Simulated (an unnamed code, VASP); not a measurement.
**AlP in two plane-wave programs**

Wanted: the spread between two codes on one cell, functional and k mesh. The cell is taken from a series of runs on this material, whose earlier steps may have relaxed, scaled, displaced or heated it; both programs get it as it stands.

Program: the unnamed code. Level of theory: plane waves, with VASP 6.6.1 beside it; PBE. Results are calculated unless marked as measured.

### Step 1. Set-up

It takes space group F-43m (No. 216, cubic). The conventional cell has a = 5.451 Å, b = 5.451 Å, c = 5.451 Å, α = 90.00°, β = 90.00°, γ = 90.00°. Nearest to Al lie 4 P at 2.36 Å. Nearest to P lie 4 Al at 2.36 Å. Farther neighbours are not listed.

### Step 2. The unnamed code: zone-centre phonons, PBE

The unnamed code runs on its default PAW (the set named soft_2) files.

Second derivatives magnify differences that forces hide, and they need a tight electronic threshold.

The input, input.yaml:

```yaml
crystal:
  lattice:
    - [0.0, 2.7255, 2.7255]
    - [2.7255, 0.0, 2.7255]
    - [2.7255, 2.7255, 0.0]
  atoms:
    - { symbol: Al, position: [0.0, 0.0, 0.0] }
    - { symbol: P, position: [0.25, 0.25, 0.25] }
kpoints:
  mp_grid: { grid: [8, 8, 8] }
hamiltonian:
  xc: pbe
scf:
  occupations: { method: fixed }
output:
  eigenvalues: true
phonons:
  method: dfpt
  dielectric: true
  rigid_motions: translations
```

Started as:

```
$ dft run input.yaml --threads 4 --pin off --max-ram 7168MiB --backend cpu --events-out ev --progress --plain --runs-dir out
```

Numbers of over 12 decimals in the logs are rounded to 6 here.

What it wrote:

```text
Engine: dft, aarch64-unknown-linux-gnu
Pseudopotentials: kind: paw
Pseudopotential: Al, paw, valence charge 3, recommended cutoff 420 eV (normal), Al.paw
Pseudopotential: P, paw, valence charge 5, recommended cutoff 420 eV (normal), P.paw
Functional definition: PBE
  parameter kappa = 0.804
  parameter beta = 0.066725
  exchange = pbe_x(kappa = kappa, mu = beta*pi^2/3)
  correlation = pbe_c(beta = beta)
Crystal: 2 atoms, lattice volume = 40.492 Å³
Basis set: ecut = 420 eV, 749 PW (Γ), exchange–correlation on 54×54×54 points (8 copies of the dense FFT grid, shifted against one another)
Bands: 8, of which v1, the nominal top of the filled ones, is band 4 counted from 1 (3 counted from 0)
Symmetry: 24 space group operations
k-points: 95 of 512 (irreducible under 4 space group operations, time reversal used)
Non-local potential: Al, projectors of the file, l = 0: 2, l = 1: 2, l = 2: 1
Non-local potential: P, projectors of the file, l = 0: 2, l = 1: 2, l = 2: 2
PAW form: soft (Blöchl's): semilocal exchange-correlation on the pseudo side does not see the compensation charge
PAW one-centre angular grid: Al, 110 points (default); XC on 64 Gauss nodes
PAW one-centre angular grid: P, 110 points (default); XC on 64 Gauss nodes
Initial density: superposition of atomic densities (neutral atoms: chi_scale 0, normalization atom), corrected by the library's trained network
Initial wavefunctions: pseudopotential atomic-orbital guess
Functional: x = pbe(κ = 0.804, μ = 0.219515), c = pbe(β = 0.066725)
SCF iter   1: F=—  HF=-1294.432819 eV  |F-HF|=—  |Δ(HF+E_count)|=         —  Δρ=1.21e-3  dr2=9.72e-4  ethr=1.77e-3  ⟨swp⟩=5.4  Hψ=5570  notcnv=0  defer=176
preconditioner: auto → none  [insulator: Δε(μ)=1.557 eV  Ē_g=9.995 eV  n_scr=8 (ndim 8)  ℏωp=16.5 eV  f_vac=0.000  ε∞_Penn≈3.7]
SCF iter   2: F=—  HF=-1294.432585 eV  |F-HF|=—  |Δ(HF+E_count)|=   2.33e-4  Δρ=3.71e-4  dr2=4.26e-5  ethr=1.21e-5  ⟨swp⟩=2.7  Hψ=2071  notcnv=0  defer=184
SCF iter   3: F=—  HF=-1294.432638 eV  |F-HF|=—  |Δ(HF+E_count)|=   5.24e-5  Δρ=1.54e-4  dr2=5.94e-6  ethr=5.33e-7  ⟨swp⟩=2.2  Hψ=1116  notcnv=0  defer=180
SCF iter   4: F=—  HF=-1294.432648 eV  |F-HF|=—  |Δ(HF+E_count)|=   9.82e-6  Δρ=2.04e-5  dr2=2.77e-7  ethr=7.43e-8  ⟨swp⟩=2.3  Hψ=1120  notcnv=0  defer=159
SCF iter   5: F=—  HF=-1294.432648 eV  |F-HF|=—  |Δ(HF+E_count)|=   7.85e-7  Δρ=7.09e-6  dr2=3.17e-8  ethr=3.47e-9  ⟨swp⟩=2.1  Hψ=1154  notcnv=0  defer=146
SCF iter   6: F=—  HF=-1294.432648 eV  |F-HF|=—  |Δ(HF+E_count)|=   9.48e-9  Δρ=2.13e-6  dr2=2.72e-9  ethr=3.96e-10  ⟨swp⟩=2.3  Hψ=1037  notcnv=0  defer=146
SCF iter   7: F=-1294.432648 eV  HF=-1294.432648 eV  |F-HF|=1.68e-11  |Δ(HF+E_count)|=  5.77e-10  Δρ=2.32e-7  dr2=2.75e-11  ethr=1.25e-12  ⟨swp⟩=11.0  Hψ=7583  notcnv=0
SCF 1 converged in 7 iterations: F = -1294.432648 eV  dr2 = 2.75e-11
  Residual-converged pass: ⟨swp⟩=1.2  Hψ=1169  notcnv=0  max |occ|·‖R‖ = 6.9e-9 eV (tolerance 1.0e-8 eV)  dr2=2.75e-11  dr2_onsite=1.28e-12  max |Δocc| = 0.0e0
  greatest PAW one-centre occupation: 0.781 electrons in one spin orbital (limit 2), on the P atom at site 1 (counted from 0), in its partial waves of l = 0
DFPT response loops at Γ: preconditioner auto → none (the input reference at scf.mixing.eps_inf says where Resta's filter doesn't serve); β = 0.50; Broyden in place of MSR1
── the response to a field inside a basis, on 8×8×8 k-points: an SCF that follows is theirs, and a resumed run solves both again ──
Bands: 5, of which v1, the nominal top of the filled ones, is band 4 counted from 1 (3 counted from 0)
k-points: 60 of 512 (irreducible under 6 space group operations, time reversal used)
Initial density: handed on by an earlier stage of this run
Initial wavefunctions: pseudopotential atomic-orbital guess (no wavefunctions were taken with the density)
Eigensolver: Dense (60 Hₖ)
SCF iter   1: F=—  HF=-1294.433335 eV  |F-HF|=—  |Δ(HF+E_count)|=         —  Δρ=5.34e-5  dr2=1.07e-6  ethr=1.00e-1
preconditioner: auto → none  [insulator: Δε(μ)=1.773 eV  Ē_g=7.840 eV  n_scr=8 (ndim 8)  ℏωp=16.5 eV  f_vac=0.000  ε∞_Penn≈5.4]
SCF iter   2: F=-1294.433335 eV  HF=-1294.433335 eV  |F-HF|=1.95e-7  |Δ(HF+E_count)|=   2.43e-7  Δρ=2.44e-5  dr2=7.62e-8  ethr=1.34e-8
SCF 1 converged in 2 iterations: F = -1294.433335 eV  dr2 = 7.62e-8
DFPT response loops at Γ: mixed as the last ones told, above
WARN: field response: ε∞ stands inside a basis, on 8×8×8 points; the force constants stand on the 8×8×8 k-mesh, whose period is 13.53 times the interband length at k = (0.0000, 0.0000, 0.0000), direct gap 3.350 eV, under 14: take them and everything formed from them as unconverged, and compare with a denser kpoints.mp_grid
SCF converged after 7 iterations
Free energy (F): -1294.432648 eV
Harris-Foulkes:  -1294.432648 eV  (|F-HF|=1.68e-11)
Internal energy: -1294.432648 eV  (E = F + TS)
E sigma→0 (E₀):  -1294.432648 eV
Fermi energy:    5.092636 eV
--- Per-component energies (eV) ---
  E_band       = 5.127072
  E_kinetic    = 94.104268
  E_local      = -81.848185  (includes V_loc(G=0)·N_el)
  E_nonlocal   = 44.714994
  E_hartree    = 24.890730
  E_xc         = -101.670150
  E_vxc        = -90.229153  (∫ρ·V_xc dr)
  E_paw        = -1036.950391  (= ΣΔE_a)
  E_vpaw       = -11.396277  (= ΣTr[D̂ρ^β])
  E_aug_tail   = 0.000001  (compensation charges beyond the density's cutoff)
  E_ewald      = -237.673915
  E_smearing   = -0.000000  (= −TS)
  E_closure    = 0.000000  (closes the sum)
  Σ components = -1294.432648   (vs F -1294.432648, Δ=0.00e0)
--- Band table (eV; the first three rows and the last of 95) ---
  k-point 0: bands = ["-6.4356", "5.0926", "5.0926", "5.0926", "8.4427", "9.6630", "9.6630", "9.6630"]
  k-point 1: bands = ["-6.2623", "3.8700", "4.9442", "4.9442", "8.8386", "9.9465", "9.9465", "10.2070"]
  k-point 2: bands = ["-5.7746", "1.9138", "4.6496", "4.6496", "8.4444", "10.2485", "10.2485", "12.0605"]
  k-point 94: bands = ["-4.0281", "0.1666", "1.9069", "2.2687", "9.4127", "11.0563", "11.2315", "11.4896"]
--- Phonons (Γ-DFPT): 2 representative perturbations + reference, on 95 of 512 k-points (Σ response iterations 6) ---
  k mesh reduced under 4 symmetry operations, with k and −k counted as one. Each operation leaves every solved perturbation unchanged. A smaller set is not considered because the run solves the response to a homogeneous field
  ASR residual: 1.941e-4 → 0.000e0 eV/Å²; symmetrization residual: 3.147e-7 eV/Å²
  ASR residual per site (eV/Å²): 1.64e-5 1.94e-4
  Γ frequencies (cm⁻¹): 0.00 0.00 0.00 442.84 442.84 442.84
  ε∞ (high-frequency dielectric tensor):
        8.073131     0.000000     0.000000
        0.000000     8.073131     0.000000
        0.000000     0.000000     8.073131
  ε⁰ (static dielectric tensor: ions relaxed, cell fixed):
       10.204005     0.000000     0.000000
        0.000000    10.204005     0.000000
        0.000000     0.000000    10.204005
  ε⁰ − ε∞ (ionic part):
        2.130875     0.000000     0.000000
        0.000000     2.130875     0.000000
        0.000000     0.000000     2.130875
  softest optical mode at Γ: 442.84 cm⁻¹; the repairs (sum rule, projections) moved no ω² at Γ by more than (1.31 cm⁻¹)²
  Born effective charges Z* (e; rows j = field, columns β = displacement):
    site 0:
         2.22681    0.00000    0.00000
        -0.00000    2.22681    0.00000
         0.00000    0.00000    2.22681
    site 1:
        -2.22681   -0.00000   -0.00000
         0.00000   -2.22681   -0.00000
        -0.00000   -0.00000   -2.22681
  Z* charge neutrality: 4.129e-4 e pre-enforcement
  solved inside a basis spanned on kpoints, on 8×8×8 k-points, its susceptibility summed on 12×12×12: ε∞ is read to err by 2.2e-2, Z* by 7.6e-3 e (field_mesh: kpoints solves on kpoints); Z* is corrected for what the basis lacks
  optical modes at Γ without the LO–TO term, one row a degenerate level:
      ω (cm⁻¹)  modes    IR ((D/Å)²/amu)
        442.84      3            23.8003
  optical modes at Γ + LO–TO along q̂ = [1.0000, 0.0000, 0.0000]:
      ω (cm⁻¹)  modes    IR ((D/Å)²/amu)
        442.84      2            15.8669
        497.87      1             7.9334
  optical modes at Γ + LO–TO along q̂ = [0.0000, 1.0000, 0.0000]:
      ω (cm⁻¹)  modes    IR ((D/Å)²/amu)
        442.84      2            15.8669
        497.87      1             7.9334
  optical modes at Γ + LO–TO along q̂ = [0.0000, 0.0000, 1.0000]:
      ω (cm⁻¹)  modes    IR ((D/Å)²/amu)
        442.84      2            15.8669
        497.87      1             7.9334
```

It took 6.1 s on 4 threads of Arm Neoverse V2, shared host; peak memory 0.4 GiB.

(Continued in part 2 of 2.)

[Lines on the potential files, build, host, timing and source positions are cut from VASP's logs without a mark.]

[Logs are printed without paths, hosts, clocks, repeated set-up lines and the standing remarks that a program may print on its own settings, such as how far it seeks lower states.]

[Hosts, paths, dates, database ids (printed as entryN), source tags and the programs' standing remarks are cut or masked in the printed files.]

[VASP runs that did not converge can be left out without a line of their own.]
